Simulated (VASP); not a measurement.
# Gallium: structure and properties in VASP, part 3 of 3

Wanted: the relaxed cell of Gallium and its properties. The start is a cell from a database of measured crystal structures.

VASP 6.6.1; rev-vdW-DF2; plane waves and PAW (Ga_d).

So far. Step 3 (Single point with fields (rev-vdW-DF2)): In this run the pressure is -0.02 GPa, small enough to go on. Step 4 (Band structure (rev-vdW-DF2)): There is no gap at this level. The relaxed cell has a, b, c = 4.583, 7.587, 4.551 Å (conventional setting).

### 5. Density of states (rev-vdW-DF2)

Here the states are counted by energy and projected on the atoms. The mesh is finer than in the run before.

File INCAR:

```
SYSTEM = Ga
PREC = Accurate
ENCUT = 400
EDIFF = 1E-06
NELM = 100
ISMEAR = -5
SIGMA = 0.2
LREAL = .FALSE.
ALGO = Normal
GGA = MK
AGGAC = 0
LUSE_VDW = .TRUE.
PARAM1 = 0.1234
PARAM2 = 0.711357
ZAB_VDW = -1.8867
LASPH = .TRUE.
NBANDS = 40
LORBIT = 11
LWAVE = .FALSE.
LCHARG = .FALSE.
KPAR = 4
NEDOS = 2001
```

File POSCAR:

```
Ga
1.0
    2.2917114463     -3.7937019502      0.0000000000
    2.2917114463      3.7937019502      0.0000000000
    0.0000000000      0.0000000000      4.5506355240
Ga
4
Direct
    0.8434347427      0.1565652573      0.0867171533
    0.6565652573      0.3434347427      0.5867171533
    0.1565652573      0.8434347427      0.9132828467
    0.3434347427      0.6565652573      0.4132828467
```

File KPOINTS:

```
Automatic mesh
0
Gamma
9 9 7
0 0 0
```

Potentials, in the order of the species: Ga_d (PBE family, release 64).

Started as:

```console
> mpirun -np 4 vasp_std
```

The log of the run:

```text
[... set-up lines as in an earlier step ...]
 entering main loop
       N       E                     dE             d eps       ncg     rms          rms(c)
DAV:   1     0.388066800247E+03    0.38807E+03   -0.20503E+04  8864   0.211E+03
DAV:   2     0.529924269340E+02   -0.33507E+03   -0.31872E+03  8128   0.493E+02
DAV:   3     0.200119134508E+01   -0.50991E+02   -0.50440E+02  9160   0.136E+02
DAV:   4     0.335913356939E+00   -0.16653E+01   -0.16637E+01  9344   0.285E+01
DAV:   5     0.303187798116E+00   -0.32726E-01   -0.32758E-01  9872   0.412E+00    0.242E+00
DAV:   6     0.386325357231E+00    0.83138E-01   -0.16294E-01 10912   0.488E+00    0.132E+00
DAV:   7     0.403189260483E+00    0.16864E-01   -0.48129E-02 12040   0.209E+00    0.298E-01
DAV:   8     0.403912195052E+00    0.72293E-03   -0.12107E-02  8936   0.100E+00    0.477E-02
DAV:   9     0.403793797243E+00   -0.11840E-03   -0.95380E-04  9216   0.274E-01    0.261E-02
DAV:  10     0.403805167354E+00    0.11370E-04   -0.17041E-04  9120   0.123E-01    0.563E-03
DAV:  11     0.403798009949E+00   -0.71574E-05   -0.28959E-05  9296   0.553E-02    0.452E-03
DAV:  12     0.403799641990E+00    0.16320E-05   -0.76201E-06  9112   0.282E-02    0.530E-04
DAV:  13     0.403799854248E+00    0.21226E-06   -0.69251E-07  6096   0.645E-03
   1 F= 0.40379985E+00 E0= 0.40379985E+00  d E =0.000000E+00
 -----------------------------------------------------------------------------
|                                                                             |
|           W    W    AA    RRRRR   N    N  II  N    N   GGGG   !!!           |
|           W    W   A  A   R    R  NN   N  II  NN   N  G    G  !!!           |
|           W    W  A    A  R    R  N N  N  II  N N  N  G       !!!           |
|           W WW W  AAAAAA  RRRRR   N  N N  II  N  N N  G  GGG   !            |
|           WW  WW  A    A  R   R   N   NN  II  N   NN  G    G                |
|           W    W  A    A  R    R  N    N  II  N    N   GGGG   !!!           |
|                                                                             |
|     Tetrahedron method does not include variations of the Fermi             |
|     occupations, so forces and stress will be inaccurate. We suggest        |
|     using a different smearing scheme ISMEAR = 1 or 2 for metals in         |
|     relaxations.                                                            |
|                                                                             |
 -----------------------------------------------------------------------------
```

The job ended after 60 s (4 MPI ranks of AMD EPYC 7R43, shared host; peak memory 1.7 GiB; 3.9 min of CPU time).

From OUTCAR (step 5):

```text
   k-points           NKPTS =    100   k-points in BZ     NKDIM =    100   number of bands    NBANDS=     40

   NELECT =      52.0000    total number of electrons

 E-fermi :   4.7378

 k-point     1 :       0.0000    0.0000    0.0000
  band No.  band energies     occupation
    ...
     22       0.5104      2.00000
     23       1.1079      2.00000
     24       2.8217      2.00000
     25       3.1077      2.00000
     26       4.3180      2.00000
     27       5.6672     -0.17566
     28       5.8875      0.00000
     29       6.0001      0.00000
     30       9.6709      0.00000
     31      10.1539      0.00000
    ...

Total vdW correction in eV:      9.8481083

  Total       -0.4053965      0.4787363     -0.1113074      0.0000000     -0.0000000      0.0000000
  in kB       -8.2085303      9.6935263     -2.2537686      0.0000000     -0.0000000      0.0000000
  external PRESSURE =      -0.2562575 kB  Pullay stress =       0.0000000 kB

 POSITION                                       TOTAL-FORCE (eV/Angst)
 -----------------------------------------------------------------------------------
      2.29171     -2.60578      0.39462         0.000000     -0.018566     -0.009753
      2.29171     -1.18792      2.66994         0.000000      0.018566     -0.009753
      2.29171      2.60578      4.15602         0.000000      0.018566      0.009753
      2.29171      1.18792      1.88070         0.000000     -0.018566      0.009753
 -----------------------------------------------------------------------------------
    total drift:                                0.000000      0.000000      0.000000

  FREE ENERGIE OF THE ION-ELECTRON SYSTEM (eV)
  ---------------------------------------------------
  free  energy   TOTEN  =         0.4037998542 eV

  energy  without entropy=        0.4037998542  energy(sigma->0) =        0.40379985

Total vdW correction in eV:      9.8481129

[... 7 parts as in an earlier step ...]

[... 9 further parts left out ...]
```

With tetrahedra the forces and stress of a metal are not exact derivatives of the energy.

This step gave:

```yaml
scf_cycles: 13
irreducible_k_points: 100
free_energy_toten: 0.4038 eV
fermi_energy: 4.738 eV
pressure: -0.02563 GPa
dos_at_the_fermi_level: 0.7282 states/eV/cell
```

The density of states has structure finer than the step of the table below, so its rows give means over 1 eV, whole bins alone (the curve runs from -12.0 to 4.69 eV). Peaks (eV: height): total -1.4: 2.34, 1.3: 2.37, 3.2: 2.39, 3.9: 2.26; Ga p -1.4: 1.00, 1.3: 0.722, 3.2: 0.853, 3.9: 0.845; Ga s -7.1: 0.686, -5.5: 0.599, -3.0: 0.409, 1.3: 0.500; Ga d -1.4: 0.0705, 1.3: 0.154, 3.2: 0.194, 3.9: 0.207.

States under -12.0 eV and over 4.7 eV are left out. Density of states against energy, zero at the Fermi level; means over each step; values in states/eV/cell:

| energy (eV) | total | Ga p | Ga s | Ga d |
| --- | --- | --- | --- | --- |
| -11 | 0.0695 | 7.2e-4 | 0.0372 | 7.0e-5 |
| -10 | 0.513 | 0.0161 | 0.266 | 0.00303 |
| -9 | 0.858 | 0.0489 | 0.432 | 0.0104 |
| -8 | 0.869 | 0.0703 | 0.426 | 0.0148 |
| -7 | 1.11 | 0.107 | 0.541 | 0.0241 |
| -6 | 0.966 | 0.124 | 0.442 | 0.0217 |
| -5 | 1.31 | 0.211 | 0.564 | 0.0324 |
| -4 | 0.959 | 0.189 | 0.379 | 0.0273 |
| -3 | 1.29 | 0.355 | 0.352 | 0.0360 |
| -2 | 1.56 | 0.586 | 0.205 | 0.0447 |
| -1 | 1.94 | 0.842 | 0.146 | 0.0645 |
| 0 | 0.876 | 0.364 | 0.0927 | 0.0413 |
| 1 | 1.77 | 0.579 | 0.350 | 0.110 |
| 2 | 1.67 | 0.559 | 0.298 | 0.115 |
| 3 | 1.90 | 0.683 | 0.268 | 0.149 |
| 4 | 1.88 | 0.710 | 0.200 | 0.171 |

The finer mesh and the other smearing move the Fermi level by +0.02 eV from the 6×6×5 run, a small shift, which tests the Fermi level alone. Of the states within 0.3 eV of the Fermi level, the largest shares in the PAW spheres are Ga p 42 % and Ga s 10 %. The rest lies in smaller channels or between the spheres.

### 6. Electric field gradients (rev-vdW-DF2)

Field gradients probe how far the charge around each nucleus departs from cubic symmetry; LASPH keeps the non-spherical terms inside the spheres.

INCAR, as its differences from that of step 5:

```diff
@@ -3,5 +3,5 @@
 ENCUT = 400
-EDIFF = 1E-06
+EDIFF = 1E-07
 NELM = 100
-ISMEAR = -5
+ISMEAR = 1
 SIGMA = 0.2
@@ -16,3 +16,3 @@
 LASPH = .TRUE.
-NBANDS = 40
+NBANDS = 32
 LORBIT = 11
@@ -21,2 +21,2 @@
 KPAR = 4
-NEDOS = 2001
+LEFG = .TRUE.
```

POSCAR is that of step 5.

File KPOINTS:

```
Automatic mesh
0
Gamma
6 6 5
0 0 0
```

Started as:

```console
> mpirun -np 4 vasp_std
```

The log of the run:

```text
[... set-up lines as in an earlier step ...]
 entering main loop
       N       E                     dE             d eps       ncg     rms          rms(c)
DAV:   1     0.336111652111E+03    0.33611E+03   -0.22655E+04  2560   0.265E+03
DAV:   2     0.368360252553E+02   -0.29928E+03   -0.29370E+03  2656   0.496E+02
DAV:   3     0.127615941116E+01   -0.35560E+02   -0.35238E+02  2848   0.138E+02
DAV:   4     0.310961925423E+00   -0.96520E+00   -0.96429E+00  2816   0.272E+01
DAV:   5     0.290264544725E+00   -0.20697E-01   -0.20695E-01  2992   0.396E+00    0.242E+00
DAV:   6     0.373115035824E+00    0.82850E-01   -0.19668E-01  3048   0.609E+00    0.132E+00
DAV:   7     0.389963611087E+00    0.16849E-01   -0.57019E-02  3480   0.263E+00    0.299E-01
DAV:   8     0.390788943052E+00    0.82533E-03   -0.13888E-02  2792   0.130E+00    0.470E-02
DAV:   9     0.390639231489E+00   -0.14971E-03   -0.10103E-03  2736   0.351E-01    0.256E-02
DAV:  10     0.390630405633E+00   -0.88259E-05   -0.20440E-04  3016   0.160E-01    0.599E-03
DAV:  11     0.390628497938E+00   -0.19077E-05   -0.34478E-05  2864   0.698E-02    0.481E-03
DAV:  12     0.390628944167E+00    0.44623E-06   -0.10380E-05  2904   0.386E-02    0.828E-04
DAV:  13     0.390628852994E+00   -0.91173E-07   -0.12251E-06  3280   0.967E-03    0.457E-04
DAV:  14     0.390628875877E+00    0.22883E-07   -0.70773E-08  1840   0.212E-03
ion   1
     0.0000000     0.0000000     0.1014729    -0.0002415    -0.0000000    -0.0880571
     0.0000481     0.0000000     0.1014729    -0.0002415    -0.0000000    -0.0880571
     0.0000628     0.0000000     0.1014729    -0.0002415    -0.0000000    -0.0880571
     0.0000820     0.0000000     0.1014729    -0.0002415    -0.0000000    -0.0880571
     0.0001070     0.0000000     0.1014729    -0.0002415    -0.0000000    -0.0880571

     0.0000000     0.0000000    24.0295723    -0.2139180    -0.0000000   -24.2387009
     0.0000481     0.0000000    24.0287371    -0.2139124    -0.0000000   -24.2378520
     0.0000628     0.0000000    24.0283427    -0.2139097    -0.0000000   -24.2374501
     0.0000820     0.0000000    24.0277466    -0.2139055    -0.0000000   -24.2368421
     0.0001070     0.0000000    24.0268506    -0.2138991    -0.0000000   -24.2359276

ion   2
     0.0000000     0.0000000    -0.1014729    -0.0002415     0.0000000    -0.0880571
     0.0000481     0.0000000    -0.1014729    -0.0002415     0.0000000    -0.0880571
     0.0000628     0.0000000    -0.1014729    -0.0002415     0.0000000    -0.0880571
     0.0000820     0.0000000    -0.1014729    -0.0002415     0.0000000    -0.0880571
     0.0001070     0.0000000    -0.1014729    -0.0002415     0.0000000    -0.0880571

     0.0000000     0.0000000   -24.0295723    -0.2139180     0.0000000   -24.2387009
     0.0000481     0.0000000   -24.0287371    -0.2139124     0.0000000   -24.2378520
     0.0000628     0.0000000   -24.0283427    -0.2139097     0.0000000   -24.2374501
     0.0000820     0.0000000   -24.0277466    -0.2139055     0.0000000   -24.2368421
     0.0001070     0.0000000   -24.0268506    -0.2138991     0.0000000   -24.2359276

ion   3
     0.0000000     0.0000000     0.1014729    -0.0002415    -0.0000000    -0.0880571
     0.0000481     0.0000000     0.1014729    -0.0002415    -0.0000000    -0.0880571
     0.0000628     0.0000000     0.1014729    -0.0002415    -0.0000000    -0.0880571
     0.0000820     0.0000000     0.1014729    -0.0002415    -0.0000000    -0.0880571
     0.0001070     0.0000000     0.1014729    -0.0002415    -0.0000000    -0.0880571

     0.0000000     0.0000000    24.0295723    -0.2139180    -0.0000000   -24.2387009
     0.0000481     0.0000000    24.0287371    -0.2139124    -0.0000000   -24.2378520
     0.0000628     0.0000000    24.0283427    -0.2139097    -0.0000000   -24.2374501
     0.0000820     0.0000000    24.0277466    -0.2139055    -0.0000000   -24.2368421
     0.0001070     0.0000000    24.0268506    -0.2138991    -0.0000000   -24.2359276

ion   4
     0.0000000     0.0000000    -0.1014729    -0.0002415     0.0000000    -0.0880571
     0.0000481     0.0000000    -0.1014729    -0.0002415     0.0000000    -0.0880571
     0.0000628     0.0000000    -0.1014729    -0.0002415     0.0000000    -0.0880571
     0.0000820     0.0000000    -0.1014729    -0.0002415     0.0000000    -0.0880571
     0.0001070     0.0000000    -0.1014729    -0.0002415     0.0000000    -0.0880571

     0.0000000     0.0000000   -24.0295723    -0.2139180     0.0000000   -24.2387009
     0.0000481     0.0000000   -24.0287371    -0.2139124     0.0000000   -24.2378520
     0.0000628     0.0000000   -24.0283427    -0.2139097     0.0000000   -24.2374501
     0.0000820     0.0000000   -24.0277466    -0.2139055     0.0000000   -24.2368421
     0.0001070     0.0000000   -24.0268506    -0.2138991     0.0000000   -24.2359276

   1 F= 0.39062888E+00 E0= 0.39048576E+00  d E =0.429355E-03
```

Elapsed: 37 s, on 4 MPI ranks; peak memory 1.4 GiB; 2.4 min of CPU time.

From OUTCAR (step 6):

```text
   NELECT =      52.0000    total number of electrons

 E-fermi :   4.7226

 k-point     1 :       0.0000    0.0000    0.0000
  band No.  band energies     occupation
    ...
     22       0.5073      2.00000
     23       1.1116      2.00000
     24       2.8213      2.00000
     25       3.1099      2.00000
     26       4.3165      2.01447
     27       5.6668     -0.00000
     28       5.8901     -0.00000
     29       5.9967     -0.00000
     30       9.6711      0.00000
     31      10.1548      0.00000
    ...

Total vdW correction in eV:      9.8478277

  Total       -0.0256156      0.0151454     -0.0195688      0.0000000      0.0000000      0.0000000
  in kB       -0.5186685      0.3066660     -0.3962327      0.0000000      0.0000000      0.0000000
  external PRESSURE =      -0.2027451 kB  Pullay stress =       0.0000000 kB

 POSITION                                       TOTAL-FORCE (eV/Angst)
 -----------------------------------------------------------------------------------
      2.29171     -2.60578      0.39462         0.000000     -0.000592      0.001805
      2.29171     -1.18792      2.66994         0.000000      0.000592      0.001805
      2.29171      2.60578      4.15602         0.000000      0.000592     -0.001805
      2.29171      1.18792      1.88070         0.000000     -0.000592     -0.001805
 -----------------------------------------------------------------------------------
    total drift:                                0.000000      0.000000      0.000000

  FREE ENERGIE OF THE ION-ELECTRON SYSTEM (eV)
  ---------------------------------------------------
  free  energy   TOTEN  =         0.3906288759 eV

  energy  without entropy=        0.3901995207  energy(sigma->0) =        0.39048576

Total vdW correction in eV:      9.8478298

 Electric field gradients after diagonalization (V/A^2)
 (convention: |V_zz| > |V_xx| > |V_yy|)
----------------------------------------------------------------------
 ion       V_xx      V_yy      V_zz     asymmetry (V_yy - V_xx)/ V_zz
----------------------------------------------------------------------
   1      26.028    16.113   -42.140       0.235
   2      26.028    16.113   -42.140       0.235
   3      26.028    16.113   -42.140       0.235
   4      26.028    16.113   -42.140       0.235
----------------------------------------------------------------------

[... 12 parts as in an earlier step ...]

[... 5 further parts left out ...]
```

Numbers from this step:

* SCF cycles: 14
* bands: 32
* irreducible k-points: 39
* free energy (TOTEN): 0.3906 eV
* Fermi energy: 4.723 eV
* pressure: -0.02027 GPa

Electric field gradients, by row:

| atom | Vxx (V/Å²) | Vyy (V/Å²) | Vzz (V/Å²) | asymmetry |
| --- | --- | --- | --- | --- |
| Ga1 | 26.03 | 16.11 | -42.14 | 0.235 |
| Ga2 | 26.03 | 16.11 | -42.14 | 0.235 |
| Ga3 | 26.03 | 16.11 | -42.14 | 0.235 |
| Ga4 | 26.03 | 16.11 | -42.14 | 0.235 |

The largest gradient, -42.14 V/Å², sits on Ga1 and like sites; times the quadrupole moment of a nucleus that has one, it gives the coupling that NMR and NQR see.

### 7. What came out

| Property | Result |
| --- | --- |
| relaxed volume | 19.78 Å³/atom |
| relaxed conventional cell a, b, c | 4.583, 7.587, 4.551 Å |
| space group after relaxing, within 0.02 Å | Cmce (No. 64) |
| band gap | none, a metal |
| DOS at the Fermi level | 0.728 states/eV/cell |
| largest field gradient Vzz | -42.14 V/Å² on Ga1 |

**Reading.** With rev-vdW-DF2, Gallium relaxes to 19.78 Å³/atom in space group Cmce (held by the symmetry of the run) and comes out as a metal. Against the listed cell the volume lies +1.0 % (a +1.3 %, b -1.0 %, c +0.6 %). Band structure (rev-vdW-DF2): Of the bands kept, 4 cross the Fermi level on this path. Spin-orbit coupling is left out; it would split some degenerate bands. The k-sampling is coarse for a metal, so the Fermi level, pressures and the shape of the cell carry errors. No search among competing phases was made. All values are for a static lattice at zero temperature.

[Lines on the potential files, build, host, timing and source positions are cut from VASP's logs without a mark.]

[Logs are printed without paths, hosts, clocks, repeated set-up lines and the standing remarks that a program may print on its own settings, such as how far it seeks lower states.]

[Hosts, paths, dates, database ids (printed as entryN), source tags and the programs' standing remarks are cut or masked in the printed files.]

[A measured line is paired with the nearest computed mode of its activity, which favours agreement.]

[In band tables of VASP the shares of atoms and orbitals are scaled to a sum of 1 inside the atoms' spheres.]
